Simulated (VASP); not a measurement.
# La2Zr2O7 (Fd-3m) in VASP: electric field gradients with LDA

Aim: the electric field gradients of La2Zr2O7 with LDA.

Everything below comes from runs of VASP 6.6.1. Logs are shortened: lines on timing, memory, paths and dates and some standing lists are left out, and cuts for length are marked.

## Step 1: The cell of the first run

The structure is cubic, space group Fd-3m (No. 227). Conventional cell: a = 10.786 Å, b = 10.786 Å, c = 10.786 Å, α = 90.00°, β = 90.00°, γ = 90.00°. La (site symmetry -3m) has 8 O at 2.34 to 2.63 Å within 3.1 Å. Within 2.8 Å of Zr (site symmetry -3m) lie 6 O at 2.10 Å. O (site symmetry 2mm) has 2 Zr at 2.10 Å and 2 La at 2.63 Å and 4 O at 2.77 Å within 2.8 Å. Within 3.1 Å of O (site symmetry -43m) lie 4 La at 2.34 Å.

## Step 2: Electric field gradients, LDA

The input, INCAR:

```
PREC = Accurate ; ENCUT = 520
EDIFF = 1E-8 ; ISMEAR = 0
SIGMA = 0.01 ; LREAL = Auto
LASPH = True ; NELM = 100
ALGO = Normal ; ISIF = 2
LWAVE = False ; LCHARG = False
GGA = CA ; LEFG = True
NBANDS = 105
```

The input, KPOINTS:

```
Automatic mesh
0
Gamma
  3 3 3
```

The input, POSCAR:

```
La2Zr2O7
1.0
    0.0000000000      5.3930000000      5.3930000000
    5.3930000000      0.0000000000      5.3930000000
    5.3930000000      5.3930000000      0.0000000000
La Zr O
4 4 14
Direct
    0.1250000000      0.1250000000      0.1250000000
    0.6250000000      0.1250000000      0.1250000000
    0.1250000000      0.1250000000      0.6250000000
    0.1250000000      0.6250000000      0.1250000000
    0.6250000000      0.6250000000      0.6250000000
    0.1250000000      0.6250000000      0.6250000000
    0.6250000000      0.6250000000      0.1250000000
    0.6250000000      0.1250000000      0.6250000000
    0.7073583642      0.2926416358      0.2926416358
    0.5426416358      0.9573583642      0.5426416358
    0.2926416358      0.7073583642      0.7073583642
    0.9573583642      0.5426416358      0.9573583642
    0.2926416358      0.7073583642      0.2926416358
    0.5426416358      0.5426416358      0.9573583642
    0.7073583642      0.2926416358      0.7073583642
    0.9573583642      0.9573583642      0.5426416358
    0.5426416358      0.9573583642      0.9573583642
    0.2926416358      0.2926416358      0.7073583642
    0.9573583642      0.5426416358      0.5426416358
    0.7073583642      0.7073583642      0.2926416358
    0.0000000000      0.0000000000      0.0000000000
    0.2500000000      0.2500000000      0.2500000000
```

Potentials or basis: VASP PAW LDA potentials, release 64 (La, Zr_sv, O).

Command:

```console
> cat potpaw_LDA.64/La/POTCAR potpaw_LDA.64/Zr_sv/POTCAR potpaw_LDA.64/O/POTCAR > POTCAR
> mpirun -np 1 vasp_std > vasp.out
```

OUTCAR:

```text
PREC = Accurate
   ENCUT = 520
   EDIFF = 1E-8
   ISMEAR = 0
   LREAL = Auto
   LASPH = True
   NELM = 100
   ISIF = 2
   GGA = CA

 ion  position               nearest neighbor table
   1  0.125  0.125  0.125-  21 2.34  22 2.34  13 2.63  16 2.63  17 2.63  18 2.63   9 2.63  12 2.63

   2  0.625  0.125  0.125-  21 2.34  22 2.34  14 2.63  15 2.63  17 2.63  20 2.63   9 2.63  10 2.63

   3  0.125  0.125  0.625-  21 2.34  22 2.34  15 2.63  16 2.63  18 2.63  19 2.63  10 2.63  11 2.63
[... 11 lines left out ...]
   9  0.707  0.293  0.293-   7 2.10   8 2.10   1 2.63   2 2.63
  10  0.543  0.957  0.543-   5 2.10   8 2.10   2 2.63   3 2.63
  11  0.293  0.707  0.707-   5 2.10   6 2.10   3 2.63   4 2.63
  12  0.957  0.543  0.957-   6 2.10   7 2.10   1 2.63   4 2.63
  13  0.293  0.707  0.293-   6 2.10   7 2.10   1 2.63   4 2.63
  14  0.543  0.543  0.957-   5 2.10   7 2.10   2 2.63   4 2.63
  15  0.707  0.293  0.707-   5 2.10   8 2.10   2 2.63   3 2.63
  16  0.957  0.957  0.543-   6 2.10   8 2.10   1 2.63   3 2.63
  17  0.543  0.957  0.957-   7 2.10   8 2.10   1 2.63   2 2.63
  18  0.293  0.293  0.707-   6 2.10   8 2.10   1 2.63   3 2.63
  19  0.957  0.543  0.543-   5 2.10   6 2.10   3 2.63   4 2.63
  20  0.707  0.707  0.293-   5 2.10   7 2.10   2 2.63   4 2.63
  21  0.000  0.000  0.000-   2 2.34   3 2.34   4 2.34   1 2.34
  22  0.250  0.250  0.250-   2 2.34   3 2.34   4 2.34   1 2.34

  LATTYP: Found a face centered cubic cell.
 ALAT       =    10.7860000000

  Lattice vectors:

 A1 = (   0.0000000000,   5.3930000000,   5.3930000000)
 A2 = (   5.3930000000,   0.0000000000,   5.3930000000)
 A3 = (   5.3930000000,   5.3930000000,   0.0000000000)

Analysis of symmetry for initial positions (statically):
=====================================================================
 Subroutine PRICEL returns:
 Original cell was already a primitive cell.

 Routine SETGRP: Setting up the symmetry group for a
 face centered cubic supercell.

 Subroutine GETGRP returns: Found 48 space group operations
 (whereof 24 operations were pure point group operations)
 out of a pool of 48 trial point group operations.

The static configuration has the point symmetry T_d .
 The point group associated with its full space group is O_h .

Analysis of symmetry for dynamics (positions and initial velocities):
=====================================================================
 Subroutine PRICEL returns:
 Original cell was already a primitive cell.

 Routine SETGRP: Setting up the symmetry group for a
 face centered cubic supercell.

 Subroutine GETGRP returns: Found 48 space group operations
 (whereof 24 operations were pure point group operations)
 out of a pool of 48 trial point group operations.

The dynamic configuration has the point symmetry T_d .
 The point group associated with its full space group is O_h .

 Subroutine INISYM returns: Found 48 space group operations
 (whereof 24 operations are pure point group operations),
 and found     1 'primitive' translations

----------------------------------------------------------------------------------------

                                     Primitive cell

  volume of cell :     313.7049

  direct lattice vectors                    reciprocal lattice vectors
     0.000000000  5.393000000  5.393000000    -0.092712776  0.092712776  0.092712776
     5.393000000  0.000000000  5.393000000     0.092712776 -0.092712776  0.092712776
     5.393000000  5.393000000  0.000000000     0.092712776  0.092712776 -0.092712776

  length of vectors
     7.626853742  7.626853742  7.626853742     0.160583238  0.160583238  0.160583238

  position of ions in fractional coordinates (direct lattice)
     0.125000000  0.125000000  0.125000000
     0.625000000  0.125000000  0.125000000
     0.125000000  0.125000000  0.625000000
     0.125000000  0.625000000  0.125000000
     0.625000000  0.625000000  0.625000000
     0.125000000  0.625000000  0.625000000
[... 14 lines left out ...]
     0.000000000  0.000000000  0.000000000
     0.250000000  0.250000000  0.250000000

  ion indices of the primitive-cell ions
   primitive index   ion index
                 1           1
                 2           2
                 3           3
                 4           4
                 5           5
                 6           6
[... 14 lines left out ...]
                21          21
                22          22

----------------------------------------------------------------------------------------

 KPOINTS: Automatic mesh
[... 36 lines left out ...]
   NGXF,Y,Z  is equivalent  to a cutoff of  26.16, 26.16, 26.16 a.u.
 SYSTEM =  unknown system
   PREC   = accura    normal or accurate (medium, high low for compatibility)
   ISTART =      0    job   : 0-new  1-cont  2-samecut
   ICHARG =      2    charge: 1-file 2-atom 10-const
   ISPIN  =      1    spin polarized calculation?
   LNONCOLLINEAR =      F non collinear calculations
   LSORBIT =      F    spin-orbit coupling
   LASPH  =      T    aspherical Exc in radial PAW
   ENCUT  =  520.0 eV  38.22 Ry    6.18 a.u.  14.18 14.18 14.18*2*pi/ulx,y,z
   NELM   =    100;   NELMIN=  2; NELMDL= -5     # of ELM steps
   EDIFF  = 0.1E-07   stopping-criterion for ELM
   LREAL  =      T    real-space projection
   EDIFFG = 0.1E-06   stopping-criterion for IOM
   NSW    =      0    number of steps for IOM
   IBRION =     -1    ionic relax: 0-MD 1-quasi-New 2-CG
   NFREE  =      0    steps in history (QN), initial steepest desc. (CG)
   ISIF   =      2    stress and relaxation
   ISYM   =      2    0-nonsym 1-usesym 2-fastsym
   POTIM  = 0.5000    time-step for ionic-motion
   TEBEG  =    0.0;   TEEND  =   0.0 temperature during run
   PSTRESS=    0.0 pullay stress
   NELECT =     176.0000    total number of electrons
   NUPDOWN=      -1.0000    fix difference up-down
   EMIN   =  10.00;   EMAX   =-10.00  energy-range for DOS
   EFERMI =   0.00;   METHOD = LEGACY
   ISMEAR =     0;   SIGMA  =   0.01  broadening in eV -4-tet -1-fermi 0-gaus
   EFERMI_NEDOS =   21; number of points for ismear=-14 and -15
   IALGO  =     38    algorithm
   IMIX   =      4    mixing-type and parameters
     AMIX     =   0.40;   BMIX     =  1.00
     AMIX_MAG =   1.60;   BMIX_MAG =  1.00
  volume/ion in A,a.u.               =      14.26        96.23
  Fermi-wavevector in a.u.,A,eV,Ry     =   1.350222  2.551550 24.804788  1.823100
  Thomas-Fermi vector in A             =   2.477745
   LORBIT       =      0    0 simple, 1 ext, 2 COOP (PROOUT), +10 PAW based schemes
   GGA     = CA    functional components
   LHFCALC =     F    Hartree Fock is set to
   AEXX    =    0.0000 exact exchange contribution
   IVDW    =     0    specifies the selected vdW correction
   LEPSILON=     F    determine dielectric tensor
   LRPA    =     F    only Hartree local field effects (RPA)
 non-spin polarized calculation
 Gauss-broadening in eV      SIGMA  =   0.01
  energy-cutoff  :      520.00
  volume of cell :      313.70
 maximum number of plane-waves:      8468
 NGX is ok and might be reduce to    60
   NGX = 29   NGY = 29   NGZ = 29

 number of electron     175.9999971 magnetization

 Free energy of the ion-electron system (eV)
  ---------------------------------------------------
  ext. energy  EPLUGINS =         0.00000000
  ---------------------------------------------------
  free energy    TOTEN  =      -218.85707645 eV

  energy without entropy =     -218.85707645  energy(sigma->0) =     -218.85707645

 E-fermi :   5.2292     XC(G=0): -11.1890

 val. band max:        5.1657390250   @ k =   0.0000   0.0000   0.0000
 cond. band min:       9.0216172497   @ k =   0.0000   0.0000   0.0000
 fundamental gap:      3.8558782247
 Fermi energy:         5.2292029322

 k-point     1 :       0.0000    0.0000    0.0000
  band No.  band energies     occupation
      1     -41.4824      2.00000
      2     -41.4649      2.00000
      3     -41.4649      2.00000
      4     -41.4649      2.00000
      5     -24.5010      2.00000
      6     -24.3099      2.00000
[... 401 lines left out ...]
     99      10.0873      0.00000
    100      10.1169      0.00000
 [bands above 100 left out]

------------------------ aborting loop because EDIFF is reached ----------------------------------------

  FORCE on cell =-STRESS in cart. coord.  units (eV):
  Direction    XX          YY          ZZ          XY          YZ          ZX
  --------------------------------------------------------------------------------------
  -------------------------------------------------------------------------------------
  Total      -11.6202468    -11.6202468    -11.6202468      0.0000000      0.0000000      0.0000000
  in kB      -59.3478072    -59.3478072    -59.3478072      0.0000000      0.0000000      0.0000000
  external PRESSURE =     -59.3478072 kB  Pullay stress =       0.0000000 kB

 VOLUME and BASIS-vectors are now :
 -----------------------------------------------------------------------------
  energy-cutoff  :      520.00
  volume of cell :      313.70
      direct lattice vectors                 reciprocal lattice vectors
     0.000000000  5.393000000  5.393000000    -0.092712776  0.092712776  0.092712776
     5.393000000  0.000000000  5.393000000     0.092712776 -0.092712776  0.092712776
     5.393000000  5.393000000  0.000000000     0.092712776  0.092712776 -0.092712776

 POSITION                                       TOTAL-FORCE (eV/Angst)
 -----------------------------------------------------------------------------------
      1.34825      1.34825      1.34825        -0.000000     -0.000000     -0.000000
      1.34825      4.04475      4.04475        -0.000000     -0.000000     -0.000000
      4.04475      4.04475      1.34825        -0.000000     -0.000000     -0.000000
      4.04475      1.34825      4.04475        -0.000000     -0.000000     -0.000000
      6.74125      6.74125      6.74125        -0.000000     -0.000000     -0.000000
      6.74125      4.04475      4.04475        -0.000000     -0.000000     -0.000000
[... 14 lines left out ...]
      0.00000      0.00000      0.00000        -0.000000     -0.000000     -0.000000
      2.69650      2.69650      2.69650        -0.000000     -0.000000     -0.000000
 -----------------------------------------------------------------------------------
    total drift:                                0.000000      0.000000      0.000000

  FREE ENERGIE OF THE ION-ELECTRON SYSTEM (eV)
  ---------------------------------------------------
  free  energy   TOTEN  =      -218.8570764460 eV

  energy  without entropy=     -218.8570764460  energy(sigma->0) =     -218.85707645

 Electric field gradients (V/A^2)
---------------------------------------------------------------------
 ion       V_xx      V_yy      V_zz      V_xy      V_xz      V_yz
---------------------------------------------------------------------
   1      -0.000    -0.000    -0.000   -85.652   -85.652   -85.652
   2      -0.000     0.000     0.000    85.653    85.653   -85.652
   3       0.000     0.000    -0.000   -85.652    85.653    85.653
   4       0.000    -0.000     0.000    85.653   -85.652    85.653
   5      -0.000     0.000    -0.000    59.101    59.101    59.101
   6      -0.000     0.000     0.000   -59.101   -59.101    59.101
[... 14 lines left out ...]
  21       0.000    -0.000     0.000    -0.003    -0.003    -0.003
  22       0.000    -0.000     0.000    -0.003    -0.003    -0.003
---------------------------------------------------------------------

 Electric field gradients after diagonalization (V/A^2)
 (convention: |V_zz| > |V_xx| > |V_yy|)
----------------------------------------------------------------------
 ion       V_xx      V_yy      V_zz     asymmetry (V_yy - V_xx)/ V_zz
----------------------------------------------------------------------
   1      85.652    85.652  -171.305       0.000
   2      85.653    85.652  -171.305       0.000
   3      85.653    85.652  -171.305       0.000
   4      85.653    85.652  -171.305       0.000
   5     -59.101   -59.101   118.203       0.000
   6     -59.101   -59.101   118.203       0.000
[... 14 lines left out ...]
  21       0.003     0.003    -0.005       0.000
  22       0.003     0.003    -0.005       0.000
----------------------------------------------------------------------

           NMR quadrupolar parameters

 Cq : quadrupolar parameter    Cq=e*Q*V_zz/h
 eta: asymmetry parameters     (V_yy - V_xx)/ V_zz
 Q  : nuclear electric quadrupole moment in mb (millibarn)
----------------------------------------------------------------------
 ion       Cq(MHz)       eta       Q (mb)
----------------------------------------------------------------------
   1      -0.414       0.000       1.000
   2      -0.414       0.000       1.000
   3      -0.414       0.000       1.000
   4      -0.414       0.000       1.000
   5       0.286       0.000       1.000
   6       0.286       0.000       1.000
[... 14 lines left out ...]
  21      -0.000       0.000       1.000
  22      -0.000       0.000       1.000
----------------------------------------------------------------------
```

Wall time 9.8 min (1 thread of Intel Xeon 6975P-C (Granite Rapids), shared host); peak memory 0.41 GiB.

What came out:

```yaml
Free_energy: -218.8571 eV
Pressure: -5.9 GPa
Largest_force: 0.017 eV/Å
Band_gap_on_the_k_mesh: 3.86 eV, direct
```

Forces in eV/Å, atoms in the order of the input:
```
La   0.000  0.000  0.000
La   0.000  0.000  0.000
La   0.000  0.000  0.000
La   0.000  0.000  0.000
Zr   0.000  0.000  0.000
Zr   0.000  0.000  0.000
Zr   0.000  0.000  0.000
Zr   0.000  0.000  0.000
O    0.017  0.000  0.000
O    0.000  0.017  0.000
O   -0.017  0.000  0.000
O    0.000 -0.017  0.000
O    0.000  0.017  0.000
O    0.000  0.000  0.017
O    0.000 -0.017  0.000
O    0.000  0.000 -0.017
O   -0.017  0.000  0.000
O    0.000  0.000  0.017
O    0.017  0.000  0.000
O    0.000  0.000 -0.017
O    0.000  0.000  0.000
O    0.000  0.000  0.000
```

Electric field gradients, principal values (V/Å²):
| atom | least | middle | greatest (by size) |
| --- | --- | --- | --- |
| 1 La | 85.652 | 85.652 | -171.305 |
| 2 La | 85.652 | 85.653 | -171.305 |
| 3 La | 85.652 | 85.653 | -171.305 |
| 4 La | 85.652 | 85.653 | -171.305 |
| 5 Zr | -59.101 | -59.101 | 118.203 |
| 6 Zr | -59.101 | -59.101 | 118.203 |
| 7 Zr | -59.101 | -59.101 | 118.203 |
| 8 Zr | -59.101 | -59.101 | 118.203 |
| 9 O | 1.649 | 20.325 | -21.974 |
| 10 O | 1.653 | 20.325 | -21.978 |
| 11 O | 1.653 | 20.325 | -21.978 |
| 12 O | 1.649 | 20.325 | -21.974 |
| 13 O | 1.649 | 20.325 | -21.974 |
| 14 O | 1.653 | 20.325 | -21.978 |
| 15 O | 1.653 | 20.325 | -21.978 |
| 16 O | 1.649 | 20.325 | -21.974 |
| 17 O | 1.649 | 20.325 | -21.974 |
| 18 O | 1.649 | 20.325 | -21.974 |
| 19 O | 1.653 | 20.325 | -21.978 |
| 20 O | 1.653 | 20.325 | -21.978 |
| 21 O | 0.003 | 0.003 | -0.005 |
| 22 O | 0.003 | 0.003 | -0.005 |

Caveat: without QUAD_EFG the Cq values of the log hold for a quadrupole moment of 1 mb, not for the nuclei; spin-orbit coupling is left out, which moves the levels of the heavy elements. A k mesh can miss the band edges.
